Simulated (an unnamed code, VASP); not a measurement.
## Cross-check of Ba2CeHfO6 between VASP and the unnamed code

Wanted: the spread between two codes on one cell, functional and k mesh. The cell is taken from a series of runs on this material, whose earlier steps may have relaxed, scaled, displaced or heated it; both programs get it as it stands.

Program: the unnamed code. Level of theory: plane waves, with VASP 6.6.1 beside it; HSE06. Results are calculated unless marked as measured.

**1. Set-up**

Symmetry: I4/mmm, No. 139, tetragonal system. The conventional cell has a = 6.136 Å, b = 6.136 Å, c = 8.590 Å, α = 90.00°, β = 90.00°, γ = 90.00°. Nearest to Ba lie 12 O at 3.05 to 3.07 Å. Nearest to Ce lie 6 O at 2.21 to 2.24 Å. Nearest to Hf lie 6 O at 2.08 to 2.10 Å. Nearest to O lie 1 Hf at 2.10 Å and 1 Ce at 2.24 Å and 4 Ba at 3.05 Å. Nearest to O lie 1 Hf at 2.08 Å and 1 Ce at 2.21 Å and 4 Ba at 3.07 Å. Farther neighbours and most contacts between anions are not listed.

**2. VASP: single point, HSE06**

With cell and atoms fixed, the geometry can't cause a difference; cores, projectors, grids and the points listed under the comparison can.

Lines of VASP's logs that name or quote its potential files are left out.

The run reads the wave functions of an earlier VASP run, which isn't shown here.

The input, INCAR:

```
SYSTEM = Ba2CeHfO6
PREC = Accurate
ENCUT = 520
EDIFF = 1E-06
NELM = 100
ISMEAR = 0
SIGMA = 0.01
LREAL = .FALSE.
ALGO = Normal
LHFCALC = .TRUE.
AEXX = 0.25
GGA = PE
HFSCREEN = 0.208
LASPH = .TRUE.
NBANDS = 49
PRECFOCK = Fast
LORBIT = 11
LWAVE = .FALSE.
LCHARG = .FALSE.
KPAR = 8
NCORE = 2
ISIF = 2
```

The input, POSCAR:

```
Ba2CeHfO6
1.0
    0.0000000000      4.3385877100      4.2952018329
    4.3385877100      0.0000000000      4.2952018329
    4.3385877100      4.3385877100      0.0000000000
Ba Ce Hf O
2 1 1 6
Direct
    0.2500000000      0.2500000000      0.2500000000
    0.7500000000      0.7500000000      0.7500000000
    0.0000000000      0.0000000000      0.0000000000
    0.5000000000      0.5000000000      0.5000000000
    0.7414406954      0.2585593046      0.2585593046
    0.2585593046      0.7414406954      0.7414406954
    0.2585593046      0.7414406954      0.2585593046
    0.7414406954      0.2585593046      0.7414406954
    0.2577699653      0.2577699653      0.7422300347
    0.7422300347      0.7422300347      0.2577699653
```

The input, KPOINTS:

```
Automatic mesh
0
Gamma
4 4 4
0 0 0
```

Potentials, in the order of the species: Ba_sv, Ce, Hf_pv and O (PBE family, release 64).

Command:

```bash
mpirun -np 16 vasp_std
```

Numbers of over 12 decimals in the logs are rounded to 6 here.

The program printed:

```text
[banner, memory and clock lines left out]
running   16 mpi-ranks, on    1 nodes
 distrk:  each k-point on    2 cores,    8 groups
 distr:  one band on    2 cores,    1 groups

 POSCAR found type information on POSCAR BaCeHfO
 POSCAR found :  4 types and      10 ions
 LDA part: xc-table for (Slater+PW92), standard interpolation
 found WAVECAR, reading the header
 POSCAR, INCAR and KPOINTS ok, starting setup
 FFT: planning ... GRIDC
 FFT: planning ... GRID_SOFT
 FFT: planning ... GRID
 reading WAVECAR
 the WAVECAR file was read successfully
 initial charge from wavefunction
 entering main loop
       N       E                     dE             d eps       ncg     rms          rms(c)
DAV:   1    -0.984535168461E+02   -0.98454E+02   -0.26443E+00  1538   0.210E+01    0.862E+00
DAV:   2    -0.979895776246E+02    0.46394E+00   -0.98656E-01  1502   0.925E+00    0.237E+00
DAV:   3    -0.980611920882E+02   -0.71614E-01   -0.23143E-01  1767   0.325E+00    0.130E+00
DAV:   4    -0.980409221868E+02    0.20270E-01   -0.71566E-02  1749   0.284E+00    0.128E+00
DAV:   5    -0.980436027497E+02   -0.26806E-02   -0.12123E-02  1738   0.576E-01    0.802E-01
DAV:   6    -0.980431508651E+02    0.45188E-03   -0.37192E-03  1792   0.569E-01    0.465E-01
DAV:   7    -0.980431526261E+02   -0.17610E-05   -0.99336E-04  2065   0.229E-01    0.330E-01
DAV:   8    -0.980431694423E+02   -0.16816E-04   -0.18897E-04  1746   0.101E-01    0.220E-01
DAV:   9    -0.980431598605E+02    0.95818E-05   -0.34390E-05  1697   0.551E-02    0.117E-01
DAV:  10    -0.980431622723E+02   -0.24118E-05   -0.10856E-05  1875   0.139E-02    0.643E-02
DAV:  11    -0.980431630929E+02   -0.82059E-06   -0.18403E-06  1209   0.159E-02
   1 F= -.98043163E+02 E0= -.98043163E+02  d E =-.807281E-71
```

From OUTCAR (step 2):

```text
ion  position               nearest neighbor table
   1  0.250  0.250  0.250-   5 3.05   7 3.05   6 3.05   8 3.05   6 3.05   7 3.05   5 3.05   8 3.05
                            10 3.07   9 3.07   9 3.07  10 3.07   3 3.74   4 3.74   3 3.74   3 3.74
   2  0.750  0.750  0.750-   6 3.05   7 3.05   5 3.05   8 3.05   5 3.05   7 3.05   6 3.05   8 3.05
                            10 3.07   9 3.07   9 3.07  10 3.07   4 3.74   3 3.74   4 3.74   4 3.74
   3  0.000  0.000  0.000-   9 2.21  10 2.21   7 2.24   8 2.24   5 2.24   6 2.24   1 3.74   2 3.74
                             2 3.74   2 3.74   2 3.74   1 3.74   1 3.74   1 3.74
   4  0.500  0.500  0.500-   9 2.08  10 2.08   7 2.10   8 2.10   5 2.10   6 2.10   1 3.74   2 3.74
                             1 3.74   1 3.74   1 3.74   2 3.74   2 3.74   2 3.74
   5  0.741  0.259  0.259-   4 2.10   3 2.24   1 3.05   1 3.05   2 3.05   2 3.05
   6  0.259  0.741  0.741-   4 2.10   3 2.24   2 3.05   1 3.05   1 3.05   2 3.05
   7  0.259  0.741  0.259-   4 2.10   3 2.24   1 3.05   1 3.05   2 3.05   2 3.05
   8  0.741  0.259  0.741-   4 2.10   3 2.24   2 3.05   1 3.05   1 3.05   2 3.05
   9  0.258  0.258  0.742-   4 2.08   3 2.21   1 3.07   1 3.07   2 3.07   2 3.07
  10  0.742  0.742  0.258-   4 2.08   3 2.21   2 3.07   1 3.07   1 3.07   2 3.07

  LATTYP: Found a body centered tetragonal cell.
 ALAT       =     6.1356895810
 C/A-ratio  =     1.4000714267

 Subroutine GETGRP returns: Found 16 space group operations
 (whereof 16 operations were pure point group operations)

The static configuration has the point symmetry D_4h.

 Found     13 irreducible k-points:

   k-points           NKPTS =     13   k-points in BZ     NKDIM =     64   number of bands    NBANDS=     49

   dimension x,y,z NGX =    48 NGY =   48 NGZ =   48
   dimension x,y,z NGXF=    96 NGYF=   96 NGZF=   96

   ENCUT  =  520.0 eV  38.22 Ry    6.18 a.u.  11.35 11.35 11.41*2*pi/ulx,y,z

   NELECT =      78.0000    total number of electrons

 k-points in reciprocal lattice and weights: Automatic mesh
   0.00000000  0.00000000  0.00000000       0.016
   0.25000000 -0.00000000  0.00000000       0.125
   0.50000000 -0.00000000  0.00000000       0.062
   0.25000000  0.25000000  0.00000000       0.031
   0.50000000  0.25000000  0.00000000       0.125
  -0.25000000  0.25000000  0.00000000       0.062
   0.50000000  0.50000000  0.00000000       0.016
   0.25000000  0.00000000  0.25000000       0.062
   0.50000000 -0.00000000  0.25000000       0.250
  -0.25000000  0.00000000  0.25000000       0.125
  -0.25000000  0.50000000  0.25000000       0.062
   0.50000000  0.00000000  0.50000000       0.031
  -0.25000000  0.25000000  0.50000000       0.031

  exchange ACFDT corr.  =         0.00000000  see jH, gK, PRB 81, 115126

 average (electrostatic) potential at core
       1 -31.7327       2 -31.7327       3 -76.5333       4 -33.2655       5 -64.0954
       6 -64.0954       7 -64.0954       8 -64.0954       9 -64.1624      10 -64.1624

 E-fermi :   1.7798

 k-point     1 :       0.0000    0.0000    0.0000
  band No.  band energies     occupation
    ...
     35       1.1792      2.00000
     36       1.1792      2.00000
     37       1.6504      2.00000
     38       1.6504      2.00000
     39       1.6556      2.00000
     40       5.8712      0.00000
     41       6.0972      0.00000
     42       6.1065      0.00000
     43       6.1065      0.00000
     44       6.3698      0.00000
    ...

 k-point     2 :       0.2500   -0.0000    0.0000
  band No.  band energies     occupation
    ...
     35       0.8260      2.00000
     36       0.8376      2.00000
     37       1.3996      2.00000
     38       1.4110      2.00000
     39       1.4746      2.00000
     40       5.8675      0.00000
     41       6.0029      0.00000
     42       6.0041      0.00000
     43       6.1269      0.00000
     44       6.2264      0.00000
    ...

 k-point     3 :       0.5000   -0.0000    0.0000
  band No.  band energies     occupation
    ...
     35       0.8862      2.00000
     36       1.0060      2.00000
     37       1.0302      2.00000
     38       1.0731      2.00000
     39       1.0902      2.00000
     40       5.8627      0.00000
     41       5.9446      0.00000
     42       5.9487      0.00000
     43       6.1341      0.00000
     44       6.1491      0.00000
    ...

  Total       -3.3940459     -3.3940459     -1.6841914      0.0000000     -0.0000000      0.0000000
  in kB      -33.6293099    -33.6293099    -16.6875163      0.0000000     -0.0000000      0.0000000
  external PRESSURE =     -27.9820454 kB  Pullay stress =       0.0000000 kB

  energy-cutoff  :      520.00
  volume of cell :      161.70
      direct lattice vectors                 reciprocal lattice vectors
     0.000000000  4.338587710  4.295201833    -0.115244875  0.115244875  0.116408965
     4.338587710  0.000000000  4.295201833     0.115244875 -0.115244875  0.116408965
     4.338587710  4.338587710  0.000000000     0.115244875  0.115244875 -0.116408965

 POSITION                                       TOTAL-FORCE (eV/Angst)
 -----------------------------------------------------------------------------------
      2.16929      2.16929      2.14760        -0.000000      0.000000     -0.000000
      6.50788      6.50788      6.44280        -0.000000      0.000000     -0.000000
      0.00000      0.00000      0.00000        -0.000000      0.000000     -0.000000
      4.33859      4.33859      4.29520        -0.000000      0.000000     -0.000000
      2.24356      4.33859      4.29520         0.047377      0.000000     -0.000000
      6.43361      4.33859      4.29520        -0.047377      0.000000     -0.000000
      4.33859      2.24356      4.29520        -0.000000      0.047377     -0.000000
      4.33859      6.43361      4.29520        -0.000000     -0.047377     -0.000000
      4.33859      4.33859      2.21435        -0.000000      0.000000      0.036718
      4.33859      4.33859      6.37606        -0.000000      0.000000     -0.036718
 -----------------------------------------------------------------------------------
    total drift:                               -0.000007      0.000007      0.000011

  FREE ENERGIE OF THE ION-ELECTRON SYSTEM (eV)
  ---------------------------------------------------
  free  energy   TOTEN  =       -98.0431630929 eV

  energy  without entropy=      -98.0431630929  energy(sigma->0) =      -98.04316309

 total charge
# of ion       s       p       d       f       tot
--------------------------------------------------
    1        1.994   5.630   0.196   0.000   7.820
    2        1.994   5.630   0.196   0.000   7.820
    3        2.052   5.843   1.020   0.833   9.748
    4        0.344   6.727   1.415   0.000   8.486
    5        1.567   3.486   0.000   0.000   5.053
    6        1.567   3.486   0.000   0.000   5.053
    7        1.567   3.486   0.000   0.000   5.053
    8        1.567   3.486   0.000   0.000   5.053
    9        1.569   3.492   0.000   0.000   5.061
   10        1.569   3.492   0.000   0.000   5.061
--------------------------------------------------
tot         15.790  44.757   2.826   0.833  64.206

[... 3 further parts left out ...]
```

This run has no spin polarisation, so a moment on Ce, if there is one, isn't seen. Harder data sets than Ba_sv and Hf_pv exist (the GW ones), and pressures, volumes and forces can shift noticeably with them.

(Part 1 of 2 ends here.)

[Lines on the potential files, build, host, timing and source positions are cut from VASP's logs without a mark.]

[Logs are printed without paths, hosts, clocks, repeated set-up lines and the standing remarks that a program may print on its own settings, such as how far it seeks lower states.]

[Hosts, paths, dates, database ids (printed as entryN), source tags and the programs' standing remarks are cut or masked in the printed files.]

[VASP runs that did not converge can be left out without a line of their own.]
